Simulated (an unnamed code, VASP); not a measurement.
# SnPHO3: VASP beside the unnamed code, part 2 of 2

Wanted: the spread between two codes on one cell, functional and k mesh. The cell is taken from a series of runs on this material, whose earlier steps may have relaxed, scaled, displaced or heated it; both programs get it as it stands.

VASP 6.6.1 and the unnamed code.

So far: Starting point; the unnamed code: G0W0 gap, PBE.

## Step 3: VASP: G0W0 gap, PBE

Level of this step: G0W0 on PBE; plane waves and PAW (Sn_d_GW, H_GW, P_GW, O_GW) (VASP).

The same cell, functional and mesh now go to VASP, with its own data sets.

Lines of VASP's logs that name or quote its potential files are left out.

The run reads the wave functions of an earlier VASP run, which isn't shown here.

INCAR reads:

```
SYSTEM = SnPHO3
PREC = Accurate
ENCUT = 440
ISMEAR = 0
SIGMA = 0.01
LREAL = .FALSE.
GGA = PE
NBANDS = 436
ALGO = EVGW0
NELMGW = 1
ENCUTGW = 100
NOMEGA = 64
PRECFOCK = Fast
NBANDSGW = 46
LWAVE = .FALSE.
LCHARG = .FALSE.
```

POSCAR reads:

```
SnPHO3
1.0
    3.5378500000     -6.1734000000      0.0000000000
    3.5378500000      6.1734000000      0.0000000000
   -2.4064519505      0.0000000000      4.0161146174
Sn H P O
2 2 2 6
Direct
    0.0346348397      0.7576168482      0.9413116492
    0.7576168482      0.0346348397      0.4413116492
    0.4125363365      0.3019608886      0.8969282820
    0.3019608886      0.4125363365      0.3969282820
    0.6386177545      0.3656956079      0.1089343280
    0.3656956079      0.6386177545      0.6089343280
    0.7626875130      0.6070401173      0.4190579079
    0.6070401173      0.7626875130      0.9190579079
    0.5656347291      0.1431609431      0.1739910490
    0.1431609431      0.5656347291      0.6739910490
    0.7922713772      0.3988630448      0.9166467840
    0.3988630448      0.7922713772      0.4166467840
```

KPOINTS reads:

```
Automatic mesh
0
Gamma
2 2 4
0 0 0
```

Potentials, in the order of the species: Sn_d_GW, H_GW, P_GW and O_GW (PBE family, release 64).

The run is started by

```bash
$ export OMP_NUM_THREADS=4
$ mpirun -np 1 vasp_std
```

Numbers of over 12 decimals in the logs are rounded to 6 here.

What it wrote:

```text
[banner, memory and clock lines left out]
running    1 mpi-ranks, on    1 nodes
 distrk:  each k-point on    1 cores,    1 groups
 distr:  one band on    1 cores,    1 groups
 Offloading initialized ...    1 GPUs detected
 POSCAR found type information on POSCAR SnH P O
 POSCAR found :  4 types and      12 ions
|                                                                             |
|           W    W    AA    RRRRR   N    N  II  N    N   GGGG   !!!           |
|           W    W   A  A   R    R  NN   N  II  NN   N  G    G  !!!           |
|           W    W  A    A  R    R  N N  N  II  N N  N  G       !!!           |
|           W WW W  AAAAAA  RRRRR   N  N N  II  N  N N  G  GGG   !            |
|           WW  WW  A    A  R   R   N   NN  II  N   NN  G    G                |
|           W    W  A    A  R    R  N    N  II  N    N   GGGG   !!!           |
|                                                                             |
|     The default for ENCUTGWSOFT is different in this version of VASP.       |
|     please manually set ENCUTGWSOFT =100 in the INCAR file.                 |
|                                                                             |

 LDA part: xc-table for (Slater+PW92), standard interpolation
 found WAVECAR, reading the header
 POSCAR, INCAR and KPOINTS ok, starting setup
 FFT: planning ... GRIDC
 FFT: planning ... GRID_SOFT
 FFT: planning ... GRID
 reading WAVECAR
 the WAVECAR file was read successfully
 initial charge from wavefunction

 The Fermi energy was updated, please check that it is located mid-gap
 values below the HOMO (VB) or above the LUMO (CB) will cause erroneous energies
 E-fermi :   3.6090

 calculate exact exchange contribution
 the WAVEDER file was read successfully
energies w=
    0.000    0.000    0.986    0.000    1.969    0.000    2.948    0.000
    3.921    0.000    4.887    0.000    5.843    0.000    6.789    0.000
    7.723    0.000    8.646    0.000    9.556    0.000   10.455    0.000
   11.341    0.000   12.215    0.000   13.079    0.000   13.932    0.000
   14.776    0.000   15.613    0.000   16.442    0.000   17.266    0.000
   18.086    0.000   18.904    0.000   19.721    0.000   20.539    0.000
   21.359    0.000   22.184    0.000   23.016    0.000   23.856    0.000
   24.707    0.000   25.572    0.000   26.453    0.000   27.353    0.000
   28.275    0.000   29.222    0.000   30.199    0.000   31.209    0.000
   32.256    0.000   33.347    0.000   34.487    0.000   35.682    0.000
   36.941    0.000   38.270    0.000   39.682    0.000   41.187    0.000
   42.799    0.000   44.533    0.000   46.409    0.000   48.450    0.000
   50.683    0.000   53.142    0.000   55.867    0.000   58.910    0.000
   62.334    0.000   66.223    0.000   70.682    0.000   75.852    0.000
   81.921    0.000   89.151    0.000   97.909    0.000  108.737    0.000
  122.459    0.000  140.401    0.000  164.832    0.000  200.000    0.000
 responsefunction array rank=     404
 LDA part: xc-table for (Slater+PW92), standard interpolation

 allocating  64 responsefunctions rank=   404
 shmem allocating  64 responsefunctions rank=   404
 response function shared by NCSHMEM nodes    1
 Doing            64  frequencies on each core in blocks of            64
NQ=   1    0.0000    0.0000    0.0000,
|.........|.........|.........|.........|.........|.........|.........|.........
 performed        844000 updates of chi_q(r,r)
 total number of BLAS operations       1022.90 Gflops
NQ=   2    0.5000    0.0000    0.0000,
|.........|.........|.........|.........|.........|.........|.........|.........
 performed       1809000 updates of chi_q(r,r)
 total number of BLAS operations       2246.18 Gflops
NQ=   3    0.5000    0.5000    0.0000,
|.........|.........|.........|.........|.........|.........|.........|.........
 performed       2653000 updates of chi_q(r,r)
 total number of BLAS operations       3316.96 Gflops
NQ=   4    0.0000    0.0000    0.2500,
|.........|.........|.........|.........|.........|.........|.........|.........
 performed       3618000 updates of chi_q(r,r)
 total number of BLAS operations       4534.09 Gflops
NQ=   5    0.5000    0.0000    0.2500,
|.........|.........|.........|.........|.........|.........|.........|.........
 performed       4743000 updates of chi_q(r,r)
 total number of BLAS operations       5953.53 Gflops
NQ=   6    0.5000    0.5000    0.2500,
|.........|.........|.........|.........|.........|.........|.........|.........
 performed       5708000 updates of chi_q(r,r)
 total number of BLAS operations       7189.13 Gflops
NQ=   7    0.0000    0.0000    0.5000,
|.........|.........|.........|.........|.........|.........|.........|.........
 performed       6552000 updates of chi_q(r,r)
 total number of BLAS operations       8292.44 Gflops
NQ=   8    0.5000    0.0000    0.5000,
|.........|.........|.........|.........|.........|.........|.........|.........
 performed       7517000 updates of chi_q(r,r)
 total number of BLAS operations       9552.87 Gflops
NQ=   9    0.5000    0.5000    0.5000,
|.........|.........|.........|.........|.........|.........|.........|.........
 performed       8361000 updates of chi_q(r,r)
 total number of BLAS operations      10612.92 Gflops
 resolving degeneracies of screened two electron integrals

 calculate QP shifts <psi_nk| G(iteration)W_0 |psi_nk>: iteration 1
 entering main loop
```

From OUTCAR (step 3):

```text
ion  position               nearest neighbor table
   1  0.035  0.758  0.941-  10 2.17  11 2.19   7 2.24
   2  0.758  0.035  0.441-   9 2.17  12 2.19   8 2.24
   3  0.413  0.302  0.897-   5 1.41
   4  0.302  0.413  0.397-   6 1.41
   5  0.639  0.366  0.109-   3 1.41   9 1.54   7 1.54  11 1.55
   6  0.366  0.639  0.609-   4 1.41  10 1.54   8 1.54  12 1.55
   7  0.763  0.607  0.419-   5 1.54   1 2.24
   8  0.607  0.763  0.919-   6 1.54   2 2.24
   9  0.566  0.143  0.174-   5 1.54   2 2.17
  10  0.143  0.566  0.674-   6 1.54   1 2.17
  11  0.792  0.399  0.917-   5 1.55   1 2.19
  12  0.399  0.792  0.417-   6 1.55   2 2.19

  LATTYP: Found a base centered monoclinic cell.
 ALAT       =     7.0757000000
 B/A-ratio  =     1.7449580960
 C/A-ratio  =     0.6616871829
 COS(beta)  =    -0.5139904634

 Subroutine GETGRP returns: Found  2 space group operations
 (whereof  1 operations were pure point group operations)

The static configuration has the point symmetry C_1 .
 The point group associated with its full space group is C_1h.

 Found      9 irreducible k-points:

   k-points           NKPTS =      9   k-points in BZ     NKDIM =     16   number of bands    NBANDS=    436

   dimension x,y,z NGX =    50 NGY =   50 NGZ =   32
   dimension x,y,z NGXF=   100 NGYF=  100 NGZF=   64

   ENCUT  =  440.0 eV  32.34 Ry    5.69 a.u.  12.17 12.17  8.01*2*pi/ulx,y,z

   NELECT =      76.0000    total number of electrons

  energy-cutoff  :      440.00
  volume of cell :      175.43
      direct lattice vectors                 reciprocal lattice vectors
     3.537850000 -6.173400000  0.000000000     0.141328773 -0.080992646  0.084684063
     3.537850000  6.173400000  0.000000000     0.141328773  0.080992646  0.084684063
    -2.406451951  0.000000000  4.016114617    -0.000000000  0.000000000  0.248996878

 k-points in reciprocal lattice and weights: Automatic mesh
   0.00000000  0.00000000  0.00000000       0.063
   0.50000000  0.00000000  0.00000000       0.125
   0.50000000  0.50000000  0.00000000       0.063
   0.00000000  0.00000000  0.25000000       0.125
   0.50000000  0.00000000  0.25000000       0.250
   0.50000000  0.50000000  0.25000000       0.125
   0.00000000  0.00000000  0.50000000       0.063
   0.50000000  0.00000000  0.50000000       0.125
   0.50000000  0.50000000  0.50000000       0.063

 E-fermi :   3.6090

 QP shifts <psi_nk| G(iteration)W_0 |psi_nk>: iteration 1
 for sc-GW calculations column KS-energies equals QP-energies in previous step
 and V_xc(KS)=  KS-energies - (<T + V_ion + V_H > + <T+V_H+V_ion>^1  + <V_x>^1)
 k-point   1 :       0.0000    0.0000    0.0000
  band No.  KS-energies  QP-energies   sigma(KS)   V_xc(KS)     V^pw_x(r,r')   Z            occupation Imag(sigma)
    ...
     35       0.0602      -0.9506     -19.5117     -18.1763     -23.4915       0.7569       2.0000       0.1609
     36       0.1594      -0.8067     -20.0074     -18.7138     -24.4191       0.7468       2.0000       0.1754
     37       0.9791      -0.0276     -17.5593     -16.2613     -20.2817       0.7756       2.0000       0.1233
     38       1.8122       0.9209     -16.4586     -15.3277     -18.2756       0.7881       2.0000       0.0948
     39       5.5798       6.3589      -9.2445     -10.2035      -5.9190       0.8124       0.0000      -0.1115
     40       6.8297       7.8207     -10.8469     -12.0894      -7.4917       0.7976       0.0000      -0.1247
     41       6.8946       7.7404      -8.8265      -9.8757      -5.2164       0.8062       0.0000      -0.1308
     42       7.1021       8.0782     -10.3402     -11.5646      -6.8679       0.7972       0.0000      -0.1313
    ...

 k-point   2 :       0.5000    0.0000    0.0000
  band No.  KS-energies  QP-energies   sigma(KS)   V_xc(KS)     V^pw_x(r,r')   Z            occupation Imag(sigma)
    ...
     35       0.0143      -1.0193     -19.6193     -18.2461     -23.7932       0.7527       2.0000       0.1691
     36       0.1778      -0.7755     -20.1922     -18.9157     -24.6303       0.7468       2.0000       0.1757
     37       0.9251      -0.0686     -16.3851     -15.1105     -18.7716       0.7796       2.0000       0.1168
     38       1.5611       0.6254     -16.5068     -15.3181     -18.4911       0.7871       2.0000       0.1004
     39       6.1305       7.0001     -10.0032     -11.0816      -6.5766       0.8064       0.0000      -0.1164
     40       6.3738       7.2284      -9.8557     -10.9154      -6.4197       0.8065       0.0000      -0.1203
     41       6.7706       7.7053      -9.8716     -11.0404      -6.3975       0.7997       0.0000      -0.1292
     42       7.3559       8.3349      -9.8419     -11.0628      -6.1892       0.8018       0.0000      -0.1342
    ...

 k-point   3 :       0.5000    0.5000    0.0000
  band No.  KS-energies  QP-energies   sigma(KS)   V_xc(KS)     V^pw_x(r,r')   Z            occupation Imag(sigma)
    ...
     35       0.1179      -0.8365     -20.0922     -18.8188     -24.3920       0.7496       2.0000       0.1707
     36       0.1413      -0.8191     -20.1363     -18.8480     -24.6098       0.7455       2.0000       0.1782
     37       1.0922       0.0675     -16.0137     -14.7112     -18.0466       0.7867       2.0000       0.1070
     38       1.0922       0.0675     -16.0137     -14.7112     -18.0466       0.7867       2.0000       0.1070
     39       5.9450       6.7522      -9.0020     -10.0010      -5.5810       0.8080       0.0000      -0.1174
     40       6.2877       7.1729     -10.2414     -11.3373      -6.9397       0.8077       0.0000      -0.1140
     41       6.8104       7.7687     -10.5806     -11.7778      -7.1462       0.8004       0.0000      -0.1242
     42       6.9930       7.9628     -10.4404     -11.6491      -6.9193       0.8024       0.0000      -0.1240
    ...

 k-point   4 :       0.0000    0.0000    0.2500
  band No.  KS-energies  QP-energies   sigma(KS)   V_xc(KS)     V^pw_x(r,r')   Z            occupation Imag(sigma)
    ...
     35       0.0260      -0.9926     -19.5054     -18.1501     -23.6184       0.7517       2.0000       0.1696
     36       0.4127      -0.5333     -19.6943     -18.4372     -23.8384       0.7525       2.0000       0.1651
     37       0.8084      -0.2062     -17.2539     -15.9420     -19.9703       0.7734       2.0000       0.1264
     38       1.5274       0.5975     -16.5076     -15.3245     -18.4940       0.7860       2.0000       0.1016
     39       5.5783       6.3732      -9.5236     -10.5042      -6.1965       0.8106       0.0000      -0.1122
     40       6.2362       7.0124      -9.3328     -10.2992      -6.0728       0.8031       0.0000      -0.1216
     41       6.8777       7.8426     -10.1360     -11.3399      -6.6564       0.8015       0.0000      -0.1259
     42       7.4672       8.4987     -10.5808     -11.8703      -7.1045       0.7999       0.0000      -0.1282
    ...

[... 4 further parts left out ...]
```

## Step 4: Differences

Known differences besides the potentials themselves: fixed occupations in the unnamed code, narrow Gaussian smearing in VASP; the cutoff is 420 eV in the unnamed code and 440 eV in VASP; VASP leaves aspherical gradient terms in its spheres out (LASPH is not set), the unnamed code keeps them; the unnamed code integrates over frequency by contour deformation, VASP on a grid of NOMEGA points; the unnamed code's G0W0 levels solve the quasiparticle equation, VASP's are linearised. Total energies have different zeros and are not compared.

Compared:

| quantity | unnamed code | VASP | difference |
| --- | --- | --- | --- |
| G0W0 gap on the mesh (eV) | 5.19 | 5.20 | -0.01 |
| Kohn-Sham gap under it (eV) | 3.60 | 3.59 | 0.00 |

## Step 5: Results

* difference in G0W0 gap on the mesh (G0W0 gap, PBE): -0.0092 eV

The difference in G0W0 gap on the mesh is -0.0092 eV (G0W0 gap, PBE). How closely two codes agree says nothing of how well the functional describes the real material.

[Lines on the potential files, build, host, timing and source positions are cut from VASP's logs without a mark.]

[Logs are printed without paths, hosts, clocks, repeated set-up lines and the standing remarks that a program may print on its own settings, such as how far it seeks lower states.]

[Hosts, paths, dates, database ids (printed as entryN), source tags and the programs' standing remarks are cut or masked in the printed files.]

[VASP runs that did not converge can be left out without a line of their own.]
